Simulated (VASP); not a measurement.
# SnAs: structure and properties in VASP

What structure and properties does PBEsol give SnAs, and how near are they to the measured ones? The steps: full relaxation (PBEsol), second relaxation, single point with fields (PBEsol), band structure (PBEsol), total and projected DOS (PBEsol), zone-centre phonons (PBEsol), core levels (PBEsol) and bands along the symmetry lines (PBEsol + SOC). The start is a computed cell from the Materials Project.

Program: VASP 6.6.1. Level of theory: PBEsol; plane waves and PAW (Sn_d, As), in the first sound run; inputs show where later runs differ. Results are calculated unless marked as measured.

**Measured values to reproduce.**

For SnAs, NaCl-type (rock salt) (crystal grown by two-step solid state reaction), “Detailed magneto-heat capacity analysis of SnAs topological superconductor” (2022, arxiv:2202.10664) gives, by powder XRD, Rietveld refinement: lattice constant a (cubic a) 5.721 Å [measurement temperature not stated, presumably room temperature].

This is a report of a sequence of runs, with most program output left out.

## 1. Starting point

Before any relaxation, the start is as follows. The structure is cubic, space group Fm-3m (No. 225). Conventional cell: a = 5.754 Å, b = 5.754 Å, c = 5.754 Å, α = 90.00°, β = 90.00°, γ = 90.00°. Nearest to Sn lie 6 As at 2.88 Å. Nearest to As lie 6 Sn at 2.88 Å. Farther neighbours are not listed.

## 2. Full relaxation (PBEsol)

Properties are meant for the cell that this level of theory prefers, so cell and atoms are relaxed first (ISIF = 3) until forces and stress are small; EDIFFG sets the threshold. PBEsol restores the gradient expansion of exchange and is tuned for the cells of solids.

INCAR

```
SYSTEM = SnAs
PREC = Accurate
ENCUT = 400
EDIFF = 1E-06
NELM = 100
ISMEAR = 0
SIGMA = 0.05
LREAL = .FALSE.
ALGO = Normal
GGA = PS
NBANDS = 15
LORBIT = 11
LWAVE = .FALSE.
LCHARG = .FALSE.
KPAR = 2
IBRION = 2
NSW = 60
ISIF = 3
EDIFFG = -0.01
```

POSCAR

```
SnAs
1.0
    0.0000000000      2.8768709376      2.8768709376
    2.8768709376      0.0000000000      2.8768709376
    2.8768709376      2.8768709376      0.0000000000
Sn As
1 1
Direct
    0.5000000000      0.5000000000      0.5000000000
    0.0000000000      0.0000000000      0.0000000000
```

KPOINTS

```
Automatic mesh
0
Gamma
7 7 7
0 0 0
```

The projector-augmented-wave data sets are Sn_d and As (PBE family, release 64).

On the command line:

```console
$ mpirun -np 2 vasp_std
```

The job ended after 12 s (2 MPI ranks of Intel Xeon Platinum 8259CL at 2.50GHz (Skylake/Cascade Lake), shared host; peak memory 0.29 GiB).

This run has no spin polarisation. Its electron count is odd, so without a moment it is a metal by construction. The k-mesh is coarse for a metal. The PAW data sets were made with PBE, which is usual practice but a small mismatch for other functionals. The run keeps the 48 symmetry operations of its start, so it cannot find a distortion of lower symmetry.

Relaxation path:

```
step  energy less that of the first step (eV)  largest force (eV/Å)  pressure (GPa)  volume (Å³)
   1                                   0.0000                0.0000           -1.25        47.62
   2                                  -0.0029                0.0000            0.49        46.36
   3                                  -0.0035                0.0000            0.01        46.72
```

```
conventional cell, symmetrised  before  after  change
                         a (Å)   5.754  5.717  -0.6 %
                         b (Å)   5.754  5.717  -0.6 %
                         c (Å)   5.754  5.717  -0.6 %
              volume (Å³/atom)   23.81  23.36  -1.9 %
```

Final coordinates:

```cif
data_structure
_symmetry_space_group_name_H-M 'P 1'
_symmetry_Int_Tables_number 1
_cell_length_a 4.0426
_cell_length_b 4.0426
_cell_length_c 4.0426
_cell_angle_alpha 60.000
_cell_angle_beta 60.000
_cell_angle_gamma 60.000
_cell_volume 46.72
loop_
_atom_site_label
_atom_site_type_symbol
_atom_site_fract_x
_atom_site_fract_y
_atom_site_fract_z
_atom_site_occupancy
Sn1 Sn 0.50000 0.50000 0.50000 1
As2 As 0.00000 0.00000 0.00000 1
```

This step gave:

| Quantity | Value |
| --- | --- |
| electrons | 19 |
| bands | 15 |
| irreducible k-points | 20 |
| symmetry operations | 48 |
| free energy (TOTEN) | -9.501 eV |
| energy at zero smearing | -9.499 eV |
| Fermi energy | 6.958 eV |
| pressure | 0.005595 GPa |
| metallic, judged on the points sampled | yes |
| SCF cycles over all ionic steps | 26 |

It ends with forces that vanish by symmetry and a pressure of 0.01 GPa.

## 3. Second relaxation

A relaxation keeps the plane waves of the cell it began with, so it is repeated from the new cell, on a basis made for it.

INCAR is that of step 2.

POSCAR

```
SnAs
1.0
    0.0000000000      2.8585767156      2.8585767156
    2.8585767156      0.0000000000      2.8585767156
    2.8585767156      2.8585767156      0.0000000000
Sn As
1 1
Direct
    0.5000000000      0.5000000000      0.5000000000
    0.0000000000      0.0000000000      0.0000000000
```

KPOINTS is that of step 2.

On the command line:

```console
$ mpirun -np 2 vasp_std
```

Wall time 5.6 s (2 MPI ranks); peak memory 0.29 GiB.

Little changed from the start: no atom moved by 0.005 Å and no cell edge by 0.1 %.

Numbers from this step:

| Quantity | Value |
| --- | --- |
| free energy (TOTEN) | -9.500 eV |
| pressure | -0.03443 GPa |
| SCF cycles over all ionic steps | 12 |

It ends with forces that vanish by symmetry and a pressure of -0.03 GPa. The volume moved by under 0.01 %: the run met its threshold at the first step.

## 4. Single point with fields (PBEsol)

The relaxed cell gets a fresh self-consistent run, on a basis set for its own volume, to fix the density and to check the remaining stress.

INCAR, as its differences from that of step 3:

```diff
@@ -13,7 +13,5 @@
 LWAVE = .FALSE.
-LCHARG = .FALSE.
-KPAR = 2
-IBRION = 2
-NSW = 60
-ISIF = 3
-EDIFFG = -0.01
+LCHARG = .TRUE.
+ISIF = 2
+LELF = .TRUE.
+LVHAR = .TRUE.
```

POSCAR is that of step 3.

KPOINTS is that of step 3.

On the command line:

```console
$ mpirun -np 2 vasp_std
```

Wall time 6 s (2 MPI ranks); peak memory 0.25 GiB; 11 s of CPU time.

Numbers from this step:

| Quantity | Value |
| --- | --- |
| SCF cycles | 12 |
| bands | 16 |
| pressure | -0.03253 GPa |

Valence electrons inside each PAW sphere by angular momentum. Sphere charges, by row:

```
atom  s (e)  p (e)  d (e)  tot (e)
 Sn1  1.224   0.95  10.02    12.19
 As2  1.266  1.441  0.034    2.742
```

ELF in the ac plane of the conventional cell at fractional y = 0.000, with atoms of Sn and As within 0.2 Å of it. It is the smooth field of the valence electrons, not physical close to the nuclei.

Ten even steps from '_' (0.13) to '@' (0.82), each cell a mean:
```
##@@@@%%====::______----**@@@@##
@@@@@@**------::::------==##@@@@
@@%%**--..::--====--::..::==##@@
**++--____..--======::____::==**
==--::____--**%%%%##==..__..----
------::--**@@@@@@@@##==::::----
__::----++%%@@@@%%@@@@##==----__
..__--==**@@@@##**%%@@%%====::__
____----**@@@@####@@@@%%====::__
::------==##@@@@@@@@@@**------::
==--::..::==##@@@@%%**--..::--==
====::____::==****++--____..--==
%%##==..__..----==--::____--**%%
@@@@##==::::----------::--**@@@@
%%@@@@##==----____::----++%%@@@@
**%%@@%%====::__..__--==**@@@@##
```
Columns run along a (5.7 Å), rows up along c (5.7 Å), edges of the conventional cell, whose origin can differ from the input's. Atoms in or near the plane, at fractional coordinates: Sn at (0.50, 0.00), Sn at (0.00, 0.50), As at (0.00, 0.00), As at (0.50, 0.50).

Valence density in the ac plane of the conventional cell at fractional y = 0.000, with atoms of Sn and As within 0.2 Å of it. It is the smooth field of the valence electrons, not physical close to the nuclei.

Values in e/Å³, 16 rows by 16 columns, each cell a mean:
```
 0  0  1  0  0  1  3  7  9  5  1  0  0  0  1  0
 1  1  0  0  0  0  1  3  3  2  1  0  0  0  0  1
 0  0  0  0  0  0  0  1  1  0  0  0  0  0  0  0
 0  0  0  0  0  0  0  0  0  0  0  0  0  0  0  0
 0  0  0  0  0  0  0  0  0  0  0  0  0  0  0  0
 1  1  0  0  0  0  0  1  1  0  0  0  0  0  1  1
 6  3  1  0  0  0  1  0  0  1  0  0  0  0  2  5
11  6  1  0  0  0  1  0  0  0  1  0  0  1  3  9
 9  5  1  0  0  0  1  0  0  0  1  0  0  1  3  7
 3  2  1  0  0  0  0  1  1  1  0  0  0  0  1  3
 1  0  0  0  0  0  0  0  0  0  0  0  0  0  0  1
 0  0  0  0  0  0  0  0  0  0  0  0  0  0  0  0
 0  0  0  0  0  0  0  0  0  0  0  0  0  0  0  0
 1  0  0  0  0  0  1  1  1  1  0  0  0  0  0  1
 0  1  0  0  0  0  2  5  6  3  1  0  0  0  1  0
 0  0  1  0  0  1  3  9 11  6  1  0  0  0  1  0
```
Columns run along a (5.7 Å), rows up along c (5.7 Å), edges of the conventional cell, whose origin can differ from the input's. Atoms in or near the plane, at fractional coordinates: Sn at (0.50, 0.00), Sn at (0.00, 0.50), As at (0.00, 0.00), As at (0.50, 0.50).

Electrostatic potential energy in the ac plane of the conventional cell at fractional y = 0.000, with atoms of Sn and As within 0.2 Å of it. With pseudopotentials it is smooth inside the atoms' cores, unlike the true potential.

Ten even steps from '0' (-95 eV) to '9' (2 eV), each cell a mean:
```
6579983001699856
5689996335899975
8999999878999998
9999999999999999
9999999999999999
5799998778999986
1379996555899851
0159985685799730
0169985665799830
3589997556899963
7899999889999998
9999999999999999
9999999999999999
7899998657999987
5589985113799965
8579973001599856
```
Columns run along a (5.7 Å; values clipped at the 3rd and 97th percentile), rows up along c (5.7 Å), edges of the conventional cell, whose origin can differ from the input's. Atoms in or near the plane, at fractional coordinates: Sn at (0.50, 0.00), Sn at (0.00, 0.50), As at (0.00, 0.00), As at (0.50, 0.50).

In this run the pressure is -0.03 GPa, small enough to go on; single stress components reach 0.03 GPa.

## 5. Band structure (PBEsol)

The mesh alone shows little of the dispersion and can miss band extrema, so KPOINTS_OPT adds a path through the symmetry points after the self-consistent cycle.

INCAR

```
SYSTEM = SnAs
PREC = Accurate
ENCUT = 400
EDIFF = 1E-06
NELM = 100
ISMEAR = 0
SIGMA = 0.05
LREAL = .FALSE.
ALGO = Normal
GGA = PS
NBANDS = 21
LORBIT = 11
LWAVE = .FALSE.
LCHARG = .FALSE.
KPAR = 2
```

POSCAR is that of step 4.

KPOINTS is that of step 4.

KPOINTS_OPT

```
Line mode
16
Line-mode
Reciprocal
  0.00000000   0.00000000   0.00000000 GAMMA
  0.50000000   0.00000000   0.50000000 X

  0.50000000   0.00000000   0.50000000 X
  0.50000000   0.25000000   0.75000000 W

  0.50000000   0.25000000   0.75000000 W
  0.37500000   0.37500000   0.75000000 K

  0.37500000   0.37500000   0.75000000 K
  0.00000000   0.00000000   0.00000000 GAMMA

  0.00000000   0.00000000   0.00000000 GAMMA
  0.50000000   0.50000000   0.50000000 L

  0.50000000   0.50000000   0.50000000 L
  0.62500000   0.25000000   0.62500000 U

  0.62500000   0.25000000   0.62500000 U
  0.50000000   0.25000000   0.75000000 W

  0.50000000   0.25000000   0.75000000 W
  0.50000000   0.50000000   0.50000000 L

  0.50000000   0.50000000   0.50000000 L
  0.37500000   0.37500000   0.75000000 K

  0.62500000   0.25000000   0.62500000 U
  0.50000000   0.00000000   0.50000000 X
```

On the command line:

```console
$ mpirun -np 2 vasp_std
```

Elapsed: 32 s, on 2 MPI ranks; peak memory 0.32 GiB; 62 s of CPU time.

Spin-orbit coupling is off here; it can split and shift levels that hold much weight on Sn by tenths of an eV or more.

Numbers from this step:

```
bands    : 21
pressure : -0.02834 GPa
```

The electronic bands at the labelled points (eV, zero at the Fermi level; # counts the bands kept in this run):

```
          point     #1     #2     #3     #4    #5    #6    #7    #8
              Γ  -2.66  -1.10  -1.10  -1.10  5.48  5.48  5.48  5.99
0.53 of the way  -5.41  -2.50  -2.50  -1.49  3.55  4.53  6.12  6.12
              X  -5.87  -5.55  -3.32  -3.32  2.66  7.55  7.55  9.06
0.53 of the way  -6.57  -5.57  -3.95  -1.43  3.80  4.89  7.92  8.09
              W  -7.09  -4.87  -4.87   0.91  2.16  5.94  5.94  8.85
0.47 of the way  -7.16  -5.20  -4.01  -0.25  3.30  5.05  7.08  7.69
              K  -7.22  -5.34  -2.68  -1.82  4.50  5.05  6.15  7.73
0.53 of the way  -6.04  -2.75  -0.36   1.75  1.80  2.03  5.01  6.95
              Γ  -2.66  -1.10  -1.10  -1.10  5.48  5.48  5.48  5.99
0.47 of the way  -5.66  -1.00  -1.00   0.57  3.16  3.16  3.53  6.38
              L  -8.53  -0.62  -0.62   0.84  1.35  1.35  2.38  9.79
0.47 of the way  -8.19  -3.09  -1.61  -0.43  2.80  3.04  5.38  7.74
              U  -7.22  -5.34  -2.68  -1.82  4.50  5.05  6.15  7.73
0.47 of the way  -7.17  -5.24  -3.83  -0.49  3.52  4.98  7.22  7.47
              W  -7.09  -4.87  -4.87   0.91  2.16  5.94  5.94  8.85
0.47 of the way  -7.95  -3.57  -3.06   0.69  1.63  4.95  6.15  7.61
              L  -8.53  -0.62  -0.62   0.84  1.35  1.35  2.38  9.79
0.53 of the way  -8.09  -3.49  -1.78  -0.65  3.11  3.40  5.87  7.39
              K  -7.22  -5.34  -2.68  -1.82  4.50  5.05  6.15  7.73
      jump to U  -7.22  -5.34  -2.68  -1.82  4.50  5.05  6.15  7.73
0.47 of the way  -6.30  -5.72  -3.14  -2.69  3.28  6.54  6.96  8.61
              X  -5.87  -5.55  -3.32  -3.32  2.66  7.55  7.55  9.06
```

Of the projections kept (Sn, As), the largest for each band there, as a share of the weight inside these atoms' spheres; weight between the spheres isn't counted:

```
point       #1       #2       #3       #4       #5       #6       #7       #8
    Γ  Sn 0.56  As 0.69  As 0.69  As 0.69  Sn 0.78  Sn 0.78  Sn 0.78  Sn 0.63
    X  Sn 0.52  Sn 0.84  As 0.56  As 0.56  Sn 0.68  Sn 0.57  Sn 0.57  As 0.71
    W  Sn 0.90  Sn 0.50  Sn 0.50  As 0.68  Sn 0.83  As 0.74  As 0.74  Sn 0.64
    K  Sn 0.87  Sn 0.51  As 0.58  Sn 0.61  As 0.69  Sn 0.61  Sn 0.71  As 0.79
    Γ  Sn 0.56  As 0.69  As 0.69  As 0.69  Sn 0.78  Sn 0.78  Sn 0.78  Sn 0.63
    L  Sn 0.83  As 0.87  As 0.87  Sn 0.57  Sn 0.91  Sn 0.91  Sn 0.61  As 0.73
```

There is no gap at this level.

## 6. Total and projected DOS (PBEsol)

A density of states needs more k-points than a total energy, and tetrahedra (ISMEAR = -5) or a smearing that fits the mesh; LORBIT projects the states on the PAW spheres. The mesh is finer than in the run before.

INCAR, as its differences from that of step 5:

```diff
@@ -5,3 +5,3 @@
 NELM = 100
-ISMEAR = 0
+ISMEAR = -5
 SIGMA = 0.05
@@ -15 +15,2 @@
 KPAR = 2
+NEDOS = 2001
```

POSCAR is that of step 5.

KPOINTS

```
Automatic mesh
0
Gamma
10 10 10
0 0 0
```

On the command line:

```console
$ mpirun -np 2 vasp_std
```

It took 13 s on 2 MPI ranks; peak memory 0.32 GiB; 26 s of CPU time.

With tetrahedra the forces and stress of a metal are not exact derivatives of the energy.

This step gave:

```
irreducible k-points                                 : 47
free energy (TOTEN)                                  : -9.537 eV
Fermi energy                                         : 6.966 eV
pressure                                             : -0.09571 GPa
DOS at the Fermi level, one point of the energy grid : 0.8016 states/eV/cell
```

The density of states has structure finer than the step of the table below, so its rows give means over 1 eV, whole bins alone (the curve runs from -12.0 to 7.90 eV). Peaks (eV: height): total -10.5: 1.76, 3.7: 1.53, 4.8: 1.75, 6.3: 1.61; As p -1.2: 0.434, 0.4: 0.303, 4.8: 0.315, 6.3: 0.280; Sn p -3.2: 0.252, 2.3: 0.494, 4.9: 0.300, 7.2: 0.339; Sn s -7.6: 0.627, 0.4: 0.183; As s -10.5: 1.04.

States under -12.0 eV and over 7.9 eV are left out. Table of density of states by energy, zero at the Fermi level; means over each step; values in states/eV/cell:

```
energy (eV)   total     As p     Sn p     Sn s    As s     Sn d     As d
        -11    1.23  0.00415   0.0424   0.0557   0.663   0.0135   3.2e-4
        -10   0.105   9.0e-5  0.00255  0.00191  0.0620  0.00202   2.5e-5
         -9  3.4e-4   3.3e-5   3.7e-6   1.6e-4  7.3e-6        0        0
         -8   0.592   0.0511  0.00656    0.277  0.0235  0.00249  0.00124
         -7   0.866   0.0690   0.0155    0.389  0.0740  0.00405  0.00286
         -6   0.399   0.0359   0.0142    0.144  0.0633  0.00257   9.3e-4
         -5   0.523   0.0883   0.0814   0.0585  0.0285  0.00313  0.00131
         -4   0.811    0.170    0.147   0.0361  0.0184  0.00904  0.00290
         -3    1.20    0.299    0.221   0.0285  0.0136   0.0175  0.00497
         -2    1.20    0.333    0.195   0.0396  0.0158   0.0254  0.00651
         -1    1.09    0.333    0.145   0.0587  0.0175   0.0312  0.00741
          0   0.893    0.195    0.144    0.117  0.0231   0.0236   0.0132
          1   0.433   0.0765   0.0821   0.0529  0.0260  0.00883  0.00684
          2   0.983    0.102    0.338   0.0221  0.0467   0.0176   0.0301
          3    1.13    0.142    0.292   0.0338  0.0402   0.0432   0.0382
          4    1.25    0.203    0.240   0.0519  0.0247   0.0575   0.0450
          5    1.39    0.266    0.244   0.0396  0.0152   0.0603   0.0549
          6    1.33    0.237    0.265   0.0277  0.0133   0.0666   0.0504
          7    1.34    0.215    0.291   0.0164  0.0112   0.0869   0.0513
```

The finer mesh and the other smearing move the Fermi level by +0.01 eV from the 7×7×7 run, a small shift, which tests the Fermi level alone. Of the states within 0.3 eV of the Fermi level, the largest shares in the PAW spheres are As p 22 %, Sn p 16 % and Sn s 13 %. The rest lies in smaller channels or between the spheres.

## 7. Zone-centre phonons (PBEsol)

Zone-centre modes test whether the atoms sit at a minimum within this cell. IBRION = 8 takes the force constants from linear response, which needs tightly converged orbitals.

INCAR

```
SYSTEM = SnAs
PREC = Accurate
ENCUT = 400
EDIFF = 1E-08
NELM = 100
ISMEAR = 1
SIGMA = 0.2
LREAL = .FALSE.
ALGO = Normal
GGA = PS
NBANDS = 15
LORBIT = 11
LWAVE = .FALSE.
LCHARG = .FALSE.
KPAR = 2
IBRION = 8
ISIF = 2
```

POSCAR is that of step 6.

KPOINTS

```
Automatic mesh
0
Gamma
12 12 12
0 0 0
```

On the command line:

```console
$ mpirun -np 2 vasp_std
```

Run time: 1.8 min. Hardware: 2 MPI ranks; peak memory 0.62 GiB; 3.6 min of CPU time.

Energies printed during the response cycles are not total energies of the cell.

Numbers from this step:

```yaml
bands: 15
irreducible_k_points: 72
pressure_of_the_cell: -0.1115 GPa
largest_force_of_the_cell: 0 eV/Å
fermi_energy: 6.997 eV
```

The modes at Γ (shares of kinetic energy by element, %):

```
mode  frequency (cm⁻¹)  symmetry  Sn %  As %
   1              -0.3  acoustic    61    39
   2              -0.3  acoustic    61    39
   3              -0.3  acoustic    61    39
   4              94.2       T1u    39    61
   5              94.2       T1u    39    61
   6              94.2       T1u    39    61
```

Displacements in mode 6 (94.2 cm⁻¹), the largest set to 1:
```
Sn1  0.00  0.64  0.00
As2  0.00 -1.00  0.00
```

The three acoustic modes lie within 0.3 cm⁻¹ of zero, and all others are real. By the characters of their eigenvectors the optical modes sort into (cm⁻¹) infrared active: T1u 94.

## 8. Core levels (PBEsol)

ICORELEVEL = 1 prints the core eigenvalues in the potential of the ground state.

INCAR

```
SYSTEM = SnAs
PREC = Accurate
ENCUT = 400
EDIFF = 1E-06
NELM = 100
ISMEAR = 0
SIGMA = 0.05
LREAL = .FALSE.
ALGO = Normal
GGA = PS
NBANDS = 15
LORBIT = 11
LWAVE = .FALSE.
LCHARG = .FALSE.
KPAR = 2
ICORELEVEL = 1
```

POSCAR is that of step 7.

KPOINTS

```
Automatic mesh
0
Gamma
7 7 7
0 0 0
```

On the command line:

```console
$ mpirun -np 2 vasp_std
```

It took 5.4 s on 2 MPI ranks; peak memory 0.29 GiB.

These are scalar-relativistic Kohn-Sham levels of the ground state, with no core hole, so they are not binding energies.

This step gave:

```yaml
irreducible_k_points: 20
free_energy_toten: -9.500 eV
fermi_energy: 6.958 eV
pressure: -0.03443 GPa
```

Kohn-Sham core levels. Core levels, by row:

```
atom  shell  level below the Fermi level (eV)
 Sn1     1s                             29003
 Sn1     2s                              4374
 Sn1     2p                              3926
 Sn1     3s                             840.7
 Sn1     3p                             694.2
 Sn1     3d                             468.9
 Sn1     4s                             129.5
 Sn1     4p                             85.29
 As2     1s                             11712
 As2     2s                              1481
 As2     2p                              1298
 As2     3s                             184.9
 As2     3p                             128.3
 As2     3d                             35.31
```

(Continued in part 2 of 2.)

[Lines on the potential files, build, host, timing and source positions are cut from VASP's logs without a mark.]

[Logs are printed without paths, hosts, clocks, repeated set-up lines and the standing remarks that a program may print on its own settings, such as how far it seeks lower states.]

[Hosts, paths, dates, database ids (printed as entryN), source tags and the programs' standing remarks are cut or masked in the printed files.]

[A measured line is paired with the nearest computed mode of its activity, which favours agreement.]

[In band tables of VASP the shares of atoms and orbitals are scaled to a sum of 1 inside the atoms' spheres.]
